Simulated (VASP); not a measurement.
# NaLaS2 in VASP: further runs

Runs on NaLaS2. Level: LDA. Tasks: single point.

Program: VASP 6.6.1. These are calculated values, not measurements. Logs are shortened: lines on timing, memory, paths and dates and some standing lists are left out, and cuts for length are marked.

### 1 The cell of the first run

The structure is tetragonal, space group P4/mmm (No. 123). Conventional cell: a = 4.126 Å, b = 4.126 Å, c = 5.592 Å, α = 90.00°, β = 90.00°, γ = 90.00°. Na (site symmetry 4/mmm) has 6 S at 2.80 to 2.92 Å within 3.7 Å. La (site symmetry 4/mmm) has 6 S at 2.80 to 2.92 Å within 3.7 Å. Within 3.7 Å of S (site symmetry 4/mmm) lie 2 Na at 2.80 Å and 4 La at 2.92 Å. S (site symmetry 4/mmm) has 2 La at 2.80 Å and 4 Na at 2.92 Å within 3.7 Å.

### 2 Single point, LDA (strain hydro of +0.005)

INCAR

```
ALGO     = Normal         # electronic algorithm
EDIFF    = 1E-6           # SCF threshold, eV
ENCUT    = 520            # plane-wave cutoff, eV
GGA      = CA             # functional
ISIF     = 2              # what is computed and relaxed
ISMEAR   = 0              # smearing method
LASPH    = T              # aspherical terms in the spheres
LCHARG   = F              # write CHGCAR
LREAL    = F              # projectors in reciprocal space
LWAVE    = F              # write WAVECAR
NBANDS   = 23             # bands
NELM     = 80             # most SCF steps
PREC     = Accurate       # precision mode
SIGMA    = 0.01           # smearing width, eV
```

KPOINTS

```
k-points
0
Gamma
  8 8 6
```

POSCAR

```
NaLaS2
1.0
    4.1257921377      0.0000000000      0.0000000000
    0.0000000000      4.1257921377      0.0000000000
    0.0000000000      0.0000000000      5.5921106646
Na La S
1 1 2
Direct
    0.0000000000      0.0000000000      0.0000000000
    0.5000000000      0.5000000000      0.5000000000
    0.0000000000      0.0000000000      0.5000000000
    0.5000000000      0.5000000000      0.0000000000
```

Potentials or basis: VASP PAW LDA potentials, release 64 (Na_pv, La, S).

The run is started by

```
$ cat potpaw_LDA.64/Na_pv/POTCAR potpaw_LDA.64/La/POTCAR potpaw_LDA.64/S/POTCAR > POTCAR
$ mpirun -np 1 vasp_std > vasp.out
```

OUTCAR:

```text
EDIFF = 1E-6
   ENCUT = 520
   GGA = CA
   ISIF = 2
   ISMEAR = 0
   LASPH = T
   LREAL = F
   NELM = 80
   PREC = Accurate

 ion  position               nearest neighbor table
   1  0.000  0.000  0.000-
   2  0.500  0.500  0.500-   4 2.80   4 2.80   3 2.92   3 2.92   3 2.92   3 2.92
   3  0.000  0.000  0.500-   2 2.92   2 2.92   2 2.92   2 2.92
   4  0.500  0.500  0.000-   2 2.80   2 2.80

  LATTYP: Found a simple tetragonal cell.
 ALAT       =     4.1257921377
 C/A-ratio  =     1.3554029088

  Lattice vectors:

 A1 = (   4.1257921377,   0.0000000000,   0.0000000000)
 A2 = (   0.0000000000,   4.1257921377,   0.0000000000)
 A3 = (   0.0000000000,   0.0000000000,   5.5921106646)

Analysis of symmetry for initial positions (statically):
=====================================================================
 Subroutine PRICEL returns:
 Original cell was already a primitive cell.

 Routine SETGRP: Setting up the symmetry group for a
 simple tetragonal supercell.

 Subroutine GETGRP returns: Found 16 space group operations
 (whereof 16 operations were pure point group operations)
 out of a pool of 16 trial point group operations.

The static configuration has the point symmetry D_4h.

Analysis of symmetry for dynamics (positions and initial velocities):
=====================================================================
 Subroutine PRICEL returns:
 Original cell was already a primitive cell.

 Routine SETGRP: Setting up the symmetry group for a
 simple tetragonal supercell.

 Subroutine GETGRP returns: Found 16 space group operations
 (whereof 16 operations were pure point group operations)
 out of a pool of 16 trial point group operations.

The dynamic configuration has the point symmetry D_4h.

 Subroutine INISYM returns: Found 16 space group operations
 (whereof 16 operations are pure point group operations),
 and found     1 'primitive' translations

----------------------------------------------------------------------------------------

                                     Primitive cell

  volume of cell :      95.1898

  direct lattice vectors                    reciprocal lattice vectors
     4.125792138  0.000000000  0.000000000     0.242377698  0.000000000  0.000000000
     0.000000000  4.125792138  0.000000000     0.000000000  0.242377698  0.000000000
     0.000000000  0.000000000  5.592110665     0.000000000  0.000000000  0.178823357

  length of vectors
     4.125792138  4.125792138  5.592110665     0.242377698  0.242377698  0.178823357

  position of ions in fractional coordinates (direct lattice)
     0.000000000  0.000000000  0.000000000
     0.500000000  0.500000000  0.500000000
     0.000000000  0.000000000  0.500000000
     0.500000000  0.500000000  0.000000000

  ion indices of the primitive-cell ions
   primitive index   ion index
                 1           1
                 2           2
                 3           3
                 4           4

----------------------------------------------------------------------------------------

 KPOINTS: k-points

Automatic generation of k-mesh.
 Grid dimensions read from file:
 generate k-points for:    8    8    6

 Generating k-lattice:

  Cartesian coordinates                     Fractional coordinates (reciprocal lattice)
     0.030297212  0.000000000  0.000000000     0.125000000  0.000000000  0.000000000
     0.000000000  0.030297212  0.000000000     0.000000000  0.125000000  0.000000000
     0.000000000  0.000000000  0.029803893     0.000000000  0.000000000  0.166666667

  Length of vectors
     0.030297212  0.030297212  0.029803893

  Shift w.r.t. Gamma in fractional coordinates (k-lattice)
     0.000000000  0.000000000  0.000000000

 Subroutine IBZKPT returns following result:
 ===========================================

 Found     60 irreducible k-points:

 Following reciprocal coordinates:
            Coordinates               Weight
  0.000000  0.000000  0.000000      1.000000
  0.125000  0.000000  0.000000      4.000000
  0.250000  0.000000  0.000000      4.000000
  0.375000  0.000000  0.000000      4.000000
  0.500000  0.000000  0.000000      2.000000
  0.125000  0.125000  0.000000      4.000000
[... 16 lines left out ...]
  0.375000  0.125000  0.166667     16.000000
  0.500000  0.125000  0.166667      8.000000
 [... further k-points ...]
   k-points           NKPTS =     60   k-points in BZ     NKDIM =     60   number of bands    NBANDS=     23
   number of dos      NEDOS =    301   number of ions     NIONS =      4
   total plane-waves  NPLWV =  43008
   dimension x,y,z NGX =    32 NGY =   32 NGZ =   42
   dimension x,y,z NGXF=    64 NGYF=   64 NGZF=   84
   ions per type =               1   1   2
   NGX,Y,Z   is equivalent  to a cutoff of  12.89, 12.89, 12.49 a.u.
   NGXF,Y,Z  is equivalent  to a cutoff of  25.79, 25.79, 24.97 a.u.
 SYSTEM =  unknown system
   PREC   = accura    normal or accurate (medium, high low for compatibility)
   ISTART =      0    job   : 0-new  1-cont  2-samecut
   ICHARG =      2    charge: 1-file 2-atom 10-const
   ISPIN  =      1    spin polarized calculation?
   LNONCOLLINEAR =      F non collinear calculations
   LSORBIT =      F    spin-orbit coupling
   LASPH  =      T    aspherical Exc in radial PAW
   ENCUT  =  520.0 eV  38.22 Ry    6.18 a.u.   7.67  7.67 10.40*2*pi/ulx,y,z
   NELM   =     80;   NELMIN=  2; NELMDL= -5     # of ELM steps
   EDIFF  = 0.1E-05   stopping-criterion for ELM
   LREAL  =      F    real-space projection
   EDIFFG = 0.1E-04   stopping-criterion for IOM
   NSW    =      0    number of steps for IOM
   IBRION =     -1    ionic relax: 0-MD 1-quasi-New 2-CG
   NFREE  =      0    steps in history (QN), initial steepest desc. (CG)
   ISIF   =      2    stress and relaxation
   ISYM   =      2    0-nonsym 1-usesym 2-fastsym
   POTIM  = 0.5000    time-step for ionic-motion
   TEBEG  =    0.0;   TEEND  =   0.0 temperature during run
   PSTRESS=    0.0 pullay stress
   NELECT =      30.0000    total number of electrons
   NUPDOWN=      -1.0000    fix difference up-down
   EMIN   =  10.00;   EMAX   =-10.00  energy-range for DOS
   EFERMI =   0.00;   METHOD = LEGACY
   ISMEAR =     0;   SIGMA  =   0.01  broadening in eV -4-tet -1-fermi 0-gaus
   EFERMI_NEDOS =   21; number of points for ismear=-14 and -15
   IALGO  =     38    algorithm
   IMIX   =      4    mixing-type and parameters
     AMIX     =   0.40;   BMIX     =  1.00
     AMIX_MAG =   1.60;   BMIX_MAG =  1.00
  volume/ion in A,a.u.               =      23.80       160.59
  Fermi-wavevector in a.u.,A,eV,Ry     =   1.114085  2.105316 16.887361  1.241186
  Thomas-Fermi vector in A             =   2.250677
   LORBIT       =      0    0 simple, 1 ext, 2 COOP (PROOUT), +10 PAW based schemes
   GGA     = CA    functional components
   LHFCALC =     F    Hartree Fock is set to
   AEXX    =    0.0000 exact exchange contribution
   IVDW    =     0    specifies the selected vdW correction
   LEPSILON=     F    determine dielectric tensor
   LRPA    =     F    only Hartree local field effects (RPA)
 non-spin polarized calculation
 Gauss-broadening in eV      SIGMA  =   0.01
  energy-cutoff  :      520.00
  volume of cell :       95.19
 maximum number of plane-waves:      2592
 NGX is ok and might be reduce to    32
   NGX = 15   NGY = 15   NGZ = 21

 number of electron      30.0000008 magnetization

 Free energy of the ion-electron system (eV)
  ---------------------------------------------------
  ext. energy  EPLUGINS =         0.00000000
  ---------------------------------------------------
  free energy    TOTEN  =       -23.59661701 eV

  energy without entropy =      -23.59661701  energy(sigma->0) =      -23.59661701

 E-fermi :   3.9446     XC(G=0):  -9.5796

 val. band max:        3.9011563671   @ k =   0.5000   0.0000   0.0000
 cond. band min:       4.4995012154   @ k =   0.0000   0.0000   0.0000
 fundamental gap:      0.5983448482
 Fermi energy:         3.9445690253

 k-point     1 :       0.0000    0.0000    0.0000
  band No.  band energies     occupation
      1     -27.4420      2.00000
      2     -18.0740      2.00000
      3     -18.0308      2.00000
      4     -18.0308      2.00000
      5     -11.2894      2.00000
      6     -11.2003      2.00000
[... 15 lines left out ...]
     22       7.3979      0.00000
     23       7.3980      0.00000

 k-point     2 :       0.1250    0.0000    0.0000
  band No.  band energies     occupation
      1     -27.4380      2.00000
      2     -18.0739      2.00000
      3     -18.0323      2.00000
      4     -18.0306      2.00000
      5     -11.3272      2.00000
      6     -11.2830      2.00000
[... 15 lines left out ...]
     22       7.4155      0.00000
     23       7.4917      0.00000

 k-point     3 :       0.2500    0.0000    0.0000
  band No.  band energies     occupation
      1     -27.4282      2.00000
      2     -18.0735      2.00000
      3     -18.0360      2.00000
      4     -18.0301      2.00000
      5     -11.5985      2.00000
      6     -11.2673      2.00000
[... 15 lines left out ...]
     22       7.4181      0.00000
     23       7.6263      0.00000

 k-point     4 :       0.3750    0.0000    0.0000
  band No.  band energies     occupation
      1     -27.4184      2.00000
      2     -18.0731      2.00000
      3     -18.0397      2.00000
      4     -18.0297      2.00000
      5     -11.8346      2.00000
      6     -11.2516      2.00000
[... 15 lines left out ...]
     22       7.4197      0.00000
     23       7.8397      0.00000

 k-point     5 :       0.5000    0.0000    0.0000
  band No.  band energies     occupation
      1     -27.4143      2.00000
      2     -18.0730      2.00000
      3     -18.0412      2.00000
      4     -18.0295      2.00000
      5     -11.9247      2.00000
      6     -11.2450      2.00000
[... 15 lines left out ...]
     22       7.4203      0.00000
     23       7.8386      0.00000

 k-point     6 :       0.1250    0.1250    0.0000
  band No.  band energies     occupation
      1     -27.4340      2.00000
      2     -18.0737      2.00000
      3     -18.0323      2.00000
      4     -18.0319      2.00000
      5     -11.3583      2.00000
      6     -11.2766      2.00000
[... 15 lines left out ...]
     22       7.4268      0.00000
     23       7.5291      0.00000

 k-point     7 :       0.2500    0.1250    0.0000
  band No.  band energies     occupation
      1     -27.4244      2.00000
      2     -18.0734      2.00000
      3     -18.0357      2.00000
      4     -18.0315      2.00000
      5     -11.5771      2.00000
      6     -11.2613      2.00000
[... 353 lines left out ...]
     22       7.3330      0.00000
     23       8.0425      0.00000

 k-point    21 :       0.1250    0.1250    0.1667
  band No.  band energies     occupation
      1     -27.4336      2.00000
      2     -18.0742      2.00000
      3     -18.0323      2.00000
      4     -18.0319      2.00000
      5     -11.3577      2.00000
      6     -11.3330      2.00000
[... 15 lines left out ...]
     22       7.4055      0.00000
     23       7.6404      0.00000

 k-point    22 :       0.2500    0.1250    0.1667
  band No.  band energies     occupation
      1     -27.4240      2.00000
      2     -18.0739      2.00000
      3     -18.0358      2.00000
      4     -18.0315      2.00000
      5     -11.5755      2.00000
      6     -11.3167      2.00000
[... 15 lines left out ...]
     22       7.3764      0.00000
     23       7.7241      0.00000

 k-point    23 :       0.3750    0.1250    0.1667
  band No.  band energies     occupation
      1     -27.4143      2.00000
      2     -18.0736      2.00000
      3     -18.0394      2.00000
      4     -18.0310      2.00000
      5     -11.7914      2.00000
      6     -11.2999      2.00000
[... 15 lines left out ...]
     22       7.3566      0.00000
     23       7.7731      0.00000

 k-point    24 :       0.5000    0.1250    0.1667
  band No.  band energies     occupation
      1     -27.4103      2.00000
      2     -18.0734      2.00000
      3     -18.0409      2.00000
      4     -18.0308      2.00000
      5     -11.8753      2.00000
      6     -11.2928      2.00000
[... 15 lines left out ...]
     22       7.3529      0.00000
     23       7.8589      0.00000

 [... further k-points ...]

------------------------ aborting loop because EDIFF is reached ----------------------------------------

  FORCE on cell =-STRESS in cart. coord.  units (eV):
  Direction    XX          YY          ZZ          XY          YZ          ZX
  --------------------------------------------------------------------------------------
  -------------------------------------------------------------------------------------
  Total       -0.5467560     -0.5467560     -0.7177458      0.0000000      0.0000000      0.0000000
  in kB       -9.2026667     -9.2026667    -12.0806636      0.0000000      0.0000000      0.0000000
  external PRESSURE =     -10.1619990 kB  Pullay stress =       0.0000000 kB

 VOLUME and BASIS-vectors are now :
 -----------------------------------------------------------------------------
  energy-cutoff  :      520.00
  volume of cell :       95.19
      direct lattice vectors                 reciprocal lattice vectors
     4.125792138  0.000000000  0.000000000     0.242377698  0.000000000  0.000000000
     0.000000000  4.125792138  0.000000000     0.000000000  0.242377698  0.000000000
     0.000000000  0.000000000  5.592110665     0.000000000  0.000000000  0.178823357

 POSITION                                       TOTAL-FORCE (eV/Angst)
 -----------------------------------------------------------------------------------
      0.00000      0.00000      0.00000         0.000000      0.000000      0.000000
      2.06290      2.06290      2.79606         0.000000      0.000000      0.000000
      0.00000      0.00000      2.79606         0.000000      0.000000      0.000000
      2.06290      2.06290      0.00000         0.000000      0.000000      0.000000
 -----------------------------------------------------------------------------------
    total drift:                                0.000000     -0.000000     -0.000000

  FREE ENERGIE OF THE ION-ELECTRON SYSTEM (eV)
  ---------------------------------------------------
  free  energy   TOTEN  =       -23.5966170080 eV

  energy  without entropy=      -23.5966170080  energy(sigma->0) =      -23.59661701
```

Wall time 75 s (1 thread of Intel Xeon Platinum 8375C at 2.90GHz (Ice Lake), shared host); peak memory 0.27 GiB.

Results:

```
Free energy            : -23.5966 eV
Pressure               : -1.0 GPa
Band gap on the k mesh : 0.60 eV (least direct gap 0.64 eV)
```

Caveat: the cell differs from its parent crystal (strain hydro of +0.005); spin-orbit coupling is left out, which moves the levels of the heavy elements.

### 3 Single point, LDA (strain xx of -0.005)

INCAR

```
PREC = Accurate
ENCUT = 520
EDIFF = 1E-7
ISMEAR = 0
SIGMA = 0.01
LREAL = F
LASPH = T
NELM = 100
ALGO = Normal
ISIF = 2
LWAVE = F
LCHARG = F
NBANDS = 23
```

KPOINTS

```
regular mesh
0
Gamma
  8 8 6
```

POSCAR

```
NaLaS2
1.0
    4.0847394796      0.0000000000      0.0000000000
    0.0000000000      4.1052658087      0.0000000000
    0.0000000000      0.0000000000      5.5642892185
Na La S
1 1 2
Direct
    0.0000000000      0.0000000000      0.0000000000
    0.5000000000      0.5000000000      0.5000000000
    0.0000000000      0.0000000000      0.5000000000
    0.5000000000      0.5000000000      0.0000000000
```

Potentials or basis: VASP PAW LDA potentials, release 64 (Na_pv, La, S).

The run is started by

```
$ cat potpaw_LDA.64/Na_pv/POTCAR potpaw_LDA.64/La/POTCAR potpaw_LDA.64/S/POTCAR > POTCAR
$ mpirun -np 1 vasp_std > vasp.out
```

It took 2.6 min on 1 thread of Intel Xeon Platinum 8375C at 2.90GHz (Ice Lake), shared host; peak memory 0.34 GiB.

Results (log left out):

| Quantity | Value |
| --- | --- |
| Free energy | -23.6002 eV |
| Pressure | 0.3 GPa |
| Band gap on the k mesh | 0.52 eV (least direct gap 0.58 eV) |

Stress tensor (GPa, compression positive):
```
0.52 0.00 0.00
0.00 0.26 0.00
0.00 0.00 0.07
```

Levels at points of the mesh, in eV from the valence-band top:
| k point | band 12 | band 13 | band 14 | band 15 | band 16 | band 17 | band 18 | band 19 |
| --- | --- | --- | --- | --- | --- | --- | --- | --- |
| (0.00, 0.00, 0.00) | -1.29 | -0.10 | -0.07 | -0.06 | 0.52 | 3.15 | 3.35 | 3.44 |
| (0.50, 0.00, 0.00) | -2.21 | -1.77 | -0.18 | -0.04 | 2.90 | 3.09 | 3.21 | 3.30 |
| (0.00, 0.50, 0.00) | -2.22 | -1.77 | -0.18 | -0.02 | 2.90 | 3.08 | 3.21 | 3.29 |
| (0.50, 0.50, 0.00) | -1.55 | -0.88 | -0.88 | 0.00 | 1.62 | 1.64 | 3.16 | 3.16 |
| (0.00, 0.00, 0.50) | -1.27 | -1.26 | -0.52 | -0.49 | 0.61 | 3.07 | 3.33 | 3.33 |
| (0.50, 0.00, 0.50) | -2.76 | -2.16 | -0.38 | -0.35 | 2.90 | 2.91 | 3.11 | 3.18 |
| (0.00, 0.50, 0.50) | -2.72 | -2.17 | -0.37 | -0.33 | 2.89 | 2.90 | 3.11 | 3.19 |
| (0.50, 0.50, 0.50) | -1.89 | -1.84 | -1.45 | -1.44 | 3.16 | 3.17 | 3.22 | 3.23 |

Caveat: the cell differs from its parent crystal (strain xx of -0.005); spin-orbit coupling is left out, which moves the levels of the heavy elements.
